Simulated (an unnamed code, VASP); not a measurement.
## Cross-check of GaP between VASP and the unnamed code

One calculation is typed for both programs; each brings its own data sets. How far apart do they land? The cell is taken from a series of runs on this material, whose earlier steps may have relaxed, scaled, displaced or heated it; both programs get it as it stands.

Program: the unnamed code. Level of theory: plane waves, with VASP 6.6.1 beside it; PBE. Results are calculated unless marked as measured.

**1. The starting structure**

It takes space group I-4m2 (No. 119, tetragonal). Conventional cell: a = 3.933 Å, b = 3.933 Å, c = 5.460 Å, α = 90.00°, β = 90.00°, γ = 90.00°. Nearest to P lie 4 Ga at 2.39 Å. Nearest to Ga lie 4 P at 2.39 Å. Farther neighbours are not listed.

Structure file:

```cif
data_structure
_symmetry_space_group_name_H-M 'P 1'
_symmetry_Int_Tables_number 1
_cell_length_a 3.8970
_cell_length_b 3.8970
_cell_length_c 3.9326
_cell_angle_alpha 59.697
_cell_angle_beta 59.697
_cell_angle_gamma 60.606
_cell_volume 42.22
loop_
_atom_site_label
_atom_site_type_symbol
_atom_site_fract_x
_atom_site_fract_y
_atom_site_fract_z
_atom_site_occupancy
P1 P 0.75000 0.75000 0.75000 1
Ga2 Ga 0.00000 0.00000 0.00000 1
```

**2. VASP: zone-centre phonons, PBE**

Second derivatives magnify differences that forces hide, and they need a tight electronic threshold.

Lines of VASP's logs that name or quote its potential files are left out.

Input file INCAR:

```
SYSTEM = GaP
PREC = Accurate
ENCUT = 500
EDIFF = 1E-08
NELM = 120
ISMEAR = 0
SIGMA = 0.01
LREAL = .FALSE.
ALGO = Normal
GGA = PE
NBANDS = 15
LORBIT = 11
LWAVE = .FALSE.
LCHARG = .FALSE.
ISIF = 2
IBRION = 8
LEPSILON = .TRUE.
LASPH = .TRUE.
GGA_COMPAT = .FALSE.
EFERMI = MIDGAP
KPAR = 2
```

Input file POSCAR:

```
GaP
1.0
    0.0000000000      2.7807925310      2.7301915970
    2.7807925310      0.0000000000      2.7301915970
    2.7807925310      2.7807925310      0.0000000000
P Ga
1 1
Direct
    0.7500000000      0.7500000000      0.7500000000
    0.0000000000      0.0000000000      0.0000000000
```

Input file KPOINTS:

```
Automatic mesh
0
Gamma
12 12 12
0 0 0
```

Potentials, in the order of the species: P and Ga_d (PBE family, release 64).

Run with:

```bash
$ mpirun -np 2 vasp_std
```

Numbers of over 12 decimals in the logs are rounded to 6 here.

The log of the run:

```text
[banner, memory and clock lines left out]
running    2 mpi-ranks, on    1 nodes
 distrk:  each k-point on    1 cores,    2 groups
 distr:  one band on    1 cores,    1 groups

 POSCAR found type information on POSCAR P Ga
 POSCAR found :  2 types and       2 ions
 LDA part: xc-table for (Slater+PW92), standard interpolation
 POSCAR, INCAR and KPOINTS ok, starting setup
 FFT: planning ... GRIDC
 FFT: planning ... GRID_SOFT
 FFT: planning ... GRID
 WAVECAR not read
 entering main loop
       N       E                     dE             d eps       ncg     rms          rms(c)
DAV:   1     0.806719539032E+02    0.80672E+02   -0.89344E+03  5009   0.166E+03
DAV:   2    -0.303460373945E+01   -0.83707E+02   -0.79871E+02  5555   0.316E+02
DAV:   3    -0.927392490771E+01   -0.62393E+01   -0.62143E+01  6143   0.684E+01
DAV:   4    -0.937902853851E+01   -0.10510E+00   -0.10506E+00  6205   0.970E+00
DAV:   5    -0.938125413428E+01   -0.22256E-02   -0.22254E-02  6401   0.120E+00    0.406E+00
DAV:   6    -0.914725455580E+01    0.23400E+00   -0.39825E-01  7529   0.106E+01    0.266E+00
DAV:   7    -0.912351814278E+01    0.23736E-01   -0.90660E-02  6458   0.204E+00    0.108E+00
DAV:   8    -0.912386943750E+01   -0.35129E-03   -0.13085E-02  6047   0.145E+00    0.160E-01
DAV:   9    -0.912427113051E+01   -0.40169E-03   -0.13786E-03  6242   0.555E-01    0.875E-02
DAV:  10    -0.912434411323E+01   -0.72983E-04   -0.11450E-04  7513   0.108E-01    0.440E-02
DAV:  11    -0.912441925361E+01   -0.75140E-04   -0.10830E-04  5702   0.915E-02    0.568E-03
DAV:  12    -0.912441878541E+01    0.46820E-06   -0.33656E-06  6212   0.251E-02    0.241E-03
DAV:  13    -0.912441911611E+01   -0.33070E-06   -0.96650E-07  6144   0.872E-03    0.184E-03
DAV:  14    -0.912441913511E+01   -0.19003E-07   -0.41469E-08  6370   0.162E-03    0.148E-03
DAV:  15    -0.912441913740E+01   -0.22851E-08   -0.28055E-09  4496   0.422E-04
   1 F= -.91244191E+01 E0= -.91244191E+01  d E =0.000000E+00
 Linear response reoptimize wavefunctions to high precision
DAV:   1    -0.912441913119E+01    0.62100E-08   -0.19597E-09  5237   0.389E-04
DAV:   2    -0.912441913125E+01   -0.56843E-10   -0.25492E-10  3411   0.123E-04
 Linear response G [H, r] |phi>, progress :
  Direction:   1
       N       E                     dE             d eps       ncg     rms
RMM:   1    -0.390717013665E+02   -0.39072E+02    0.17748E+02  5698   0.227E+02
RMM:   2    -0.474835888288E+02   -0.84119E+01   -0.22887E+01 10219   0.335E+01
RMM:   3    -0.481466059595E+02   -0.66302E+00   -0.22057E+00 10181   0.818E+00
RMM:   4    -0.481575114420E+02   -0.10905E-01   -0.35504E-01 10626   0.222E+00
RMM:   5    -0.481411062927E+02    0.16405E-01   -0.66415E-02 10720   0.595E-01
RMM:   6    -0.481399844524E+02    0.11218E-02   -0.45480E-02 10856   0.201E-01
RMM:   7    -0.481361920238E+02    0.37924E-02   -0.64627E-03 10941   0.743E-02
RMM:   8    -0.481355627844E+02    0.62924E-03   -0.15665E-05 11011   0.308E-02
RMM:   9    -0.481355669349E+02   -0.41506E-05   -0.20995E-05 11064   0.137E-02
RMM:  10    -0.481355612547E+02    0.56802E-05    0.43246E-05 10969   0.695E-03
RMM:  11    -0.481355719119E+02   -0.10657E-04   -0.61605E-05  9943   0.411E-03
RMM:  12    -0.481355735826E+02   -0.16708E-05   -0.77906E-05  8674   0.283E-03
RMM:  13    -0.481355645338E+02    0.90488E-05    0.12583E-05  7421   0.227E-03
RMM:  14    -0.481355714577E+02   -0.69239E-05   -0.56465E-05  6423   0.201E-03
RMM:  15    -0.481355626826E+02    0.87750E-05    0.30994E-05  5975   0.191E-03
RMM:  16    -0.481355713013E+02   -0.86186E-05   -0.55294E-05  5792   0.184E-03
RMM:  17    -0.481355617168E+02    0.95845E-05    0.41020E-05  5662   0.182E-03
RMM:  18    -0.481355530697E+02    0.86470E-05    0.13740E-04  5423   0.179E-03
 Linear response G [H, r] |phi>, progress :
  Direction:   2
       N       E                     dE             d eps       ncg     rms
RMM:   1    -0.372456456464E+02   -0.37246E+02    0.17386E+02  5715   0.223E+02
RMM:   2    -0.432401161985E+02   -0.59945E+01   -0.20328E+01 10156   0.323E+01
RMM:   3    -0.440152791870E+02   -0.77516E+00   -0.20929E+00 10089   0.803E+00
RMM:   4    -0.440272350731E+02   -0.11956E-01   -0.36000E-01 10569   0.228E+00
RMM:   5    -0.440117179911E+02    0.15517E-01   -0.68783E-02 10692   0.622E-01
RMM:   6    -0.440105219962E+02    0.11960E-02   -0.45477E-02 10819   0.212E-01
RMM:   7    -0.440067555246E+02    0.37665E-02   -0.65495E-03 10916   0.788E-02
RMM:   8    -0.440061197226E+02    0.63580E-03    0.10697E-05 11066   0.335E-02
RMM:   9    -0.440061255546E+02   -0.58320E-05   -0.51946E-06 11017   0.154E-02
RMM:  10    -0.440061274282E+02   -0.18736E-05   -0.13720E-05 10872   0.799E-03
RMM:  11    -0.440061377719E+02   -0.10344E-04   -0.11451E-04  9972   0.467E-03
RMM:  12    -0.440061253199E+02    0.12452E-04    0.10816E-05  8776   0.315E-03
RMM:  13    -0.440061290289E+02   -0.37090E-05   -0.26281E-05  7314   0.248E-03
[...]
RMM:  10    -0.125816482384E+01   -0.10006E-04   -0.10043E-06 30359   0.229E-03    0.298E-04
RMM:  11    -0.125815347720E+01    0.11347E-04   -0.16730E-07 29751   0.101E-03    0.112E-04
RMM:  12    -0.125815211129E+01    0.13659E-05   -0.70448E-08 27688   0.395E-04    0.592E-05
RMM:  13    -0.125815129035E+01    0.82094E-06    0.13404E-07 17332   0.164E-04    0.173E-05
[...]
RMM:   9    -0.124144040280E+01    0.29685E-04   -0.33213E-07 17205   0.553E-03    0.643E-04
RMM:  10    -0.124144548993E+01   -0.50871E-05   -0.15403E-07 17729   0.216E-03    0.310E-04
RMM:  11    -0.124143531177E+01    0.10178E-04    0.14995E-07 17483   0.935E-04    0.115E-04
RMM:  12    -0.124143339439E+01    0.19174E-05   -0.55028E-08 16069   0.359E-04    0.492E-05
RMM:  13    -0.124143289715E+01    0.49725E-06    0.33566E-08  9333   0.149E-04    0.818E-06
 change of polarisation eV/A/(eV/A) component  3 :     0.865     0.182     2.290
 dielectric tensor                  component  3 :     3.705     0.779    10.813
 Linear response DOF=           4
 Linear response progress:
  Degree of freedom:   1/  4
       N       E                     dE             d eps       ncg     rms          rms(c)
RMM:   1    -0.510750480762E-01   -0.51075E-01    0.68487E-03 32951   0.171E+00
RMM:   2    -0.473538453355E-01    0.37212E-02   -0.56099E-03 26152   0.494E-01    0.115E-01
RMM:   3    -0.474575036066E-01   -0.10366E-03   -0.41330E-04 28761   0.156E-01    0.577E-02
RMM:   4    -0.478137087080E-01   -0.35621E-03   -0.61863E-05 28434   0.601E-02    0.113E-02
RMM:   5    -0.478494736991E-01   -0.35765E-04   -0.75050E-06 30320   0.213E-02    0.704E-03
RMM:   6    -0.478316993269E-01    0.17774E-04   -0.14872E-06 28262   0.793E-03    0.388E-03
RMM:   7    -0.478310267475E-01    0.67258E-06   -0.27617E-07 29686   0.315E-03    0.361E-04
RMM:   8    -0.478289698179E-01    0.20569E-05   -0.24603E-08 29019   0.966E-04    0.174E-04
RMM:   9    -0.478284884399E-01    0.48138E-06   -0.24349E-09 29509   0.340E-04    0.365E-05
RMM:  10    -0.478285995723E-01   -0.11113E-06    0.39891E-09 29060   0.120E-04    0.540E-06
RMM:  11    -0.478286245043E-01   -0.24932E-07    0.41692E-09 29334   0.519E-05    0.578E-06
RMM:  12    -0.478286220959E-01    0.24085E-08    0.48164E-09 29658   0.245E-05    0.548E-07
 first order change of Fermi-energy   0.92606E-04
 force on displaced ion       1 direction 1 :  -9.033  -0.000   0.000
 Born effective charge ion    1 direction 1 :  -2.278   0.000   0.000
 Linear response progress:
  Degree of freedom:   2/  4
       N       E                     dE             d eps       ncg     rms          rms(c)
RMM:   1    -0.507694336541E-01   -0.50769E-01    0.73777E-03 18935   0.170E+00
RMM:   2    -0.472310618023E-01    0.35384E-02   -0.55675E-03 15321   0.485E-01    0.113E-01
RMM:   3    -0.473170937790E-01   -0.86032E-04   -0.40439E-04 16847   0.153E-01    0.568E-02
RMM:   4    -0.476591004872E-01   -0.34201E-03   -0.60647E-05 16668   0.593E-02    0.111E-02
RMM:   5    -0.476963273534E-01   -0.37227E-04   -0.72101E-06 17649   0.208E-02    0.702E-03
RMM:   6    -0.476787371158E-01    0.17590E-04   -0.14418E-06 16590   0.779E-03    0.381E-03
RMM:   7    -0.476779458685E-01    0.79125E-06   -0.25336E-07 17338   0.310E-03    0.411E-04
RMM:   8    -0.476759687865E-01    0.19771E-05   -0.29128E-08 17060   0.922E-04    0.173E-04
RMM:   9    -0.476753724122E-01    0.59637E-06   -0.36187E-09 17201   0.326E-04    0.446E-05
RMM:  10    -0.476754897298E-01   -0.11732E-06   -0.87389E-10 17035   0.118E-04    0.605E-06
RMM:  11    -0.476755369293E-01   -0.47199E-07   -0.43638E-10 17013   0.517E-05    0.728E-06
RMM:  12    -0.476755275556E-01    0.93737E-08    0.17851E-10 17439   0.244E-05    0.764E-07
 first order change of Fermi-energy   0.88264E-03
 force on displaced ion       1 direction 3 :  -0.000  -0.000  -9.032
 Born effective charge ion    1 direction 3 :   0.000   0.000  -2.195
 Linear response progress:
  Degree of freedom:   3/  4
       N       E                     dE             d eps       ncg     rms          rms(c)
RMM:   1    -0.164152648978E+00   -0.16415E+00    0.73123E-02 18017   0.801E+00
RMM:   2    -0.162811311151E+00    0.13413E-02   -0.25659E-02 27808   0.138E+00    0.507E-02
RMM:   3    -0.163085433853E+00   -0.27412E-03   -0.33680E-03 29052   0.407E-01    0.383E-02
RMM:   4    -0.162877817831E+00    0.20762E-03   -0.11582E-03 30297   0.168E-01    0.128E-02
RMM:   5    -0.162874298398E+00    0.35194E-05   -0.46175E-05 30659   0.447E-02    0.517E-03
RMM:   6    -0.162882949974E+00   -0.86516E-05   -0.77482E-06 29382   0.167E-02    0.824E-04
RMM:   7    -0.162887697656E+00   -0.47477E-05   -0.25872E-06 30174   0.687E-03    0.154E-04
RMM:   8    -0.162887535215E+00    0.16244E-06   -0.91944E-07 30505   0.285E-03    0.541E-05
RMM:   9    -0.162887470922E+00    0.64292E-07   -0.48223E-07 29851   0.118E-03    0.154E-05
RMM:  10    -0.162887472057E+00   -0.11345E-08   -0.19165E-07 30725   0.535E-04    0.101E-05
RMM:  11    -0.162887500404E+00   -0.28347E-07   -0.67424E-08 29515   0.242E-04    0.529E-06
RMM:  12    -0.162887485291E+00    0.15113E-07   -0.71041E-08 30584   0.120E-04    0.194E-06
RMM:  13    -0.162887478203E+00    0.70879E-08   -0.40839E-08 30451   0.606E-05    0.206E-06
 first order change of Fermi-energy   0.72201E-05
 force on displaced ion       2 direction 1 :  -9.040  -0.000  -0.000
 Born effective charge ion    2 direction 1 :   2.265   0.000   0.000
 Linear response progress:
  Degree of freedom:   4/  4
       N       E                     dE             d eps       ncg     rms          rms(c)
RMM:   1    -0.163951536220E+00   -0.16395E+00    0.82475E-02 10586   0.804E+00
RMM:   2    -0.162747976927E+00    0.12036E-02   -0.25704E-02 16017   0.137E+00    0.502E-02
RMM:   3    -0.163000695823E+00   -0.25272E-03   -0.40506E-03 16922   0.418E-01    0.374E-02
RMM:   4    -0.162789556900E+00    0.21114E-03   -0.13588E-03 17648   0.167E-01    0.140E-02
RMM:   5    -0.162757007063E+00    0.32550E-04   -0.46576E-05 17805   0.439E-02    0.459E-03
RMM:   6    -0.162763092605E+00   -0.60855E-05   -0.57130E-06 17380   0.163E-02    0.889E-04
RMM:   7    -0.162770200915E+00   -0.71083E-05   -0.12818E-06 17563   0.668E-03    0.148E-04
RMM:   8    -0.162769486828E+00    0.71409E-06   -0.27810E-07 17780   0.277E-03    0.510E-05
RMM:   9    -0.162769163689E+00    0.32314E-06   -0.25160E-07 17327   0.114E-03    0.209E-05
RMM:  10    -0.162769279781E+00   -0.11609E-06   -0.72322E-08 17871   0.524E-04    0.122E-05
RMM:  11    -0.162769335933E+00   -0.56151E-07   -0.32460E-08 17542   0.240E-04    0.644E-06
RMM:  12    -0.162769332394E+00    0.35387E-08   -0.13294E-08 17796   0.117E-04    0.179E-06
 first order change of Fermi-energy   0.11409E-03
 force on displaced ion       2 direction 3 :  -0.000  -0.000  -9.043
 Born effective charge ion    2 direction 3 :   0.000   0.000   2.181
 Born effective charges drift removed
 Linear response finished
```

Hardware: 2 MPI ranks of Intel Xeon Platinum 8375C at 2.90GHz (Ice Lake), shared host.

From OUTCAR (step 2):

```text
ion  position               nearest neighbor table
   1  0.750  0.750  0.750-   2 2.39   2 2.39   2 2.39   2 2.39
   2  0.000  0.000  0.000-   1 2.39   1 2.39   1 2.39   1 2.39

  LATTYP: Found a body centered tetragonal cell.
 ALAT       =     3.9326345115
 C/A-ratio  =     1.3884797019

 Subroutine GETGRP returns: Found  8 space group operations
 (whereof  8 operations were pure point group operations)

The static configuration has the point symmetry D_2d.

 Found    163 irreducible k-points:

   k-points           NKPTS =    163   k-points in BZ     NKDIM =    163   number of bands    NBANDS=     15

   dimension x,y,z NGX =    28 NGY =   28 NGZ =   30
   dimension x,y,z NGXF=    56 NGYF=   56 NGZF=   60

   ENCUT  =  500.0 eV  36.75 Ry    6.06 a.u.   7.11  7.11  7.17*2*pi/ulx,y,z

   NELECT =      18.0000    total number of electrons

 k-points in reciprocal lattice and weights: Automatic mesh
   0.00000000  0.00000000  0.00000000       0.001
   0.08333333  0.00000000  0.00000000       0.005
   0.16666667  0.00000000  0.00000000       0.005
   0.25000000  0.00000000  0.00000000       0.005
   0.33333333  0.00000000  0.00000000       0.005
   0.41666667  0.00000000  0.00000000       0.005
   0.50000000  0.00000000  0.00000000       0.002
   0.08333333  0.08333333  0.00000000       0.001
   0.16666667  0.08333333  0.00000000       0.005
[...]
-0.33333333  0.16666667  0.50000000       0.002
  -0.25000000  0.25000000  0.50000000       0.001

 average (electrostatic) potential at core
       1 -83.8019       2 -65.7636

  Total       -0.3475753     -0.3475753     -0.0076858      0.0000000      0.0000000      0.0000000
  in kB      -13.1886164    -13.1886164     -0.2916337      0.0000000      0.0000000      0.0000000
  external PRESSURE =      -8.8896222 kB  Pullay stress =       0.0000000 kB

  energy-cutoff  :      500.00
  volume of cell :       42.22
      direct lattice vectors                 reciprocal lattice vectors
     0.000000000  2.780792531  2.730191597    -0.179804856  0.179804856  0.183137330
     2.780792531  0.000000000  2.730191597     0.179804856 -0.179804856  0.183137330
     2.780792531  2.780792531  0.000000000     0.179804856  0.179804856 -0.183137330

 POSITION                                       TOTAL-FORCE (eV/Angst)
 -----------------------------------------------------------------------------------
      4.17119      4.17119      4.09529         0.000000      0.000000      0.000000
      0.00000      0.00000      0.00000        -0.000000     -0.000000      0.000000
 -----------------------------------------------------------------------------------
    total drift:                               -0.000002     -0.000002     -0.000000

 MACROSCOPIC STATIC DIELECTRIC TENSOR (including local field effects in DFT)
 ------------------------------------------------------
          10.948953     0.000000    -0.000000
           0.000000    10.948953    -0.000000
           0.000000     0.000000    10.812588
 ------------------------------------------------------

 PIEZOELECTRIC TENSOR (including local field effects)  for field in x, y, z        (C/m^2)
          XX          YY          ZZ          XY          YZ          ZX
  --------------------------------------------------------------------------------
  x    -0.00000     0.00000     0.00000     0.00000     0.80556     0.00000
  y    -0.00000    -0.00000     0.00000     0.00000     0.00000     0.80556
  z     0.00000     0.00000     0.00000     0.83724     0.00000     0.00000

 BORN EFFECTIVE CHARGES (including local field effects) (in |e|, cummulative output)
 ---------------------------------------------------------------------------------
 ion    1
    1    -2.27301     0.00000     0.00000
    2     0.00000    -2.27301    -0.00000
    3     0.00000     0.00000    -2.18798
 ion    2
    1     2.27301     0.00000     0.00000
    2    -0.00000     2.27301     0.00000
    3     0.00000     0.00000     2.18798

 Eigenvectors and eigenvalues of the dynamical matrix
 ----------------------------------------------------

   1 f  =   10.147198 THz    63.756728 2PiTHz  338.474108 cm-1    41.965422 meV
             X         Y         Z           dx          dy          dz
      4.171189  4.171189  4.095287     0.000000    0.000000    0.831956
      0.000000  0.000000  0.000000     0.000000    0.000000   -0.554842

   2 f  =   10.146861 THz    63.754608 2PiTHz  338.462851 cm-1    41.964026 meV
             X         Y         Z           dx          dy          dz
      4.171189  4.171189  4.095287     0.000000   -0.832007    0.000000
      0.000000  0.000000  0.000000     0.000000    0.554766    0.000000

   3 f  =   10.146861 THz    63.754608 2PiTHz  338.462851 cm-1    41.964026 meV
             X         Y         Z           dx          dy          dz
      4.171189  4.171189  4.095287    -0.832007   -0.000000    0.000000
      0.000000  0.000000  0.000000     0.554766    0.000000    0.000000

   4 f/i=    0.001859 THz     0.011680 2PiTHz    0.062005 cm-1     0.007688 meV
             X         Y         Z           dx          dy          dz
      4.171189  4.171189  4.095287     0.182048    0.524045    0.000000
      0.000000  0.000000  0.000000     0.273025    0.785934    0.000000

   5 f/i=    0.001859 THz     0.011680 2PiTHz    0.062005 cm-1     0.007688 meV
             X         Y         Z           dx          dy          dz
      4.171189  4.171189  4.095287    -0.524045    0.182048    0.000000
      0.000000  0.000000  0.000000    -0.785934    0.273025    0.000000

   6 f/i=    0.002785 THz     0.017499 2PiTHz    0.092898 cm-1     0.011518 meV
             X         Y         Z           dx          dy          dz
      4.171189  4.171189  4.095287     0.000000    0.000000   -0.554842
      0.000000  0.000000  0.000000     0.000000    0.000000   -0.831956

 MACROSCOPIC STATIC DIELECTRIC TENSOR IONIC CONTRIBUTION
 ------------------------------------------------------
           2.450328    -0.000000     0.000000
          -0.000000     2.450328     0.000000
           0.000000     0.000000     2.270110
 ------------------------------------------------------

 ELASTIC MODULI CONTR FROM IONIC RELAXATION (kBar)
 Direction    XX          YY          ZZ          XY          YZ          ZX
 --------------------------------------------------------------------------------
 XX           0.0000      0.0000      0.0000      0.0000      0.0000      0.0000
 YY           0.0000      0.0000      0.0000      0.0000      0.0000      0.0000
 ZZ           0.0000      0.0000      0.0000      0.0000      0.0000      0.0000
 XY           0.0000      0.0000      0.0000   -147.4379      0.0000      0.0000
 YZ           0.0000      0.0000      0.0000      0.0000   -150.2059      0.0000
 ZX           0.0000      0.0000      0.0000      0.0000      0.0000   -132.6432
 --------------------------------------------------------------------------------

 PIEZOELECTRIC TENSOR IONIC CONTR  for field in x, y, z        (C/m^2)
          XX          YY          ZZ          XY          YZ          ZX
  --------------------------------------------------------------------------------
  x     0.00000     0.00000     0.00000     0.00000    -0.57086     0.00000
  y     0.00000     0.00000     0.00000    -0.00000     0.00000    -0.53645
  z     0.00000     0.00000     0.00000    -0.54438     0.00000     0.00000
```

The dielectric response converges more slowly with the mesh than energies do, so tensor and charges may still move on a finer one.

(Continued in part 2 of 2.)

[Lines on the potential files, build, host, timing and source positions are cut from VASP's logs without a mark.]

[Logs are printed without paths, hosts, clocks, repeated set-up lines and the standing remarks that a program may print on its own settings, such as how far it seeks lower states.]

[Hosts, paths, dates, database ids (printed as entryN), source tags and the programs' standing remarks are cut or masked in the printed files.]

[VASP runs that did not converge can be left out without a line of their own.]
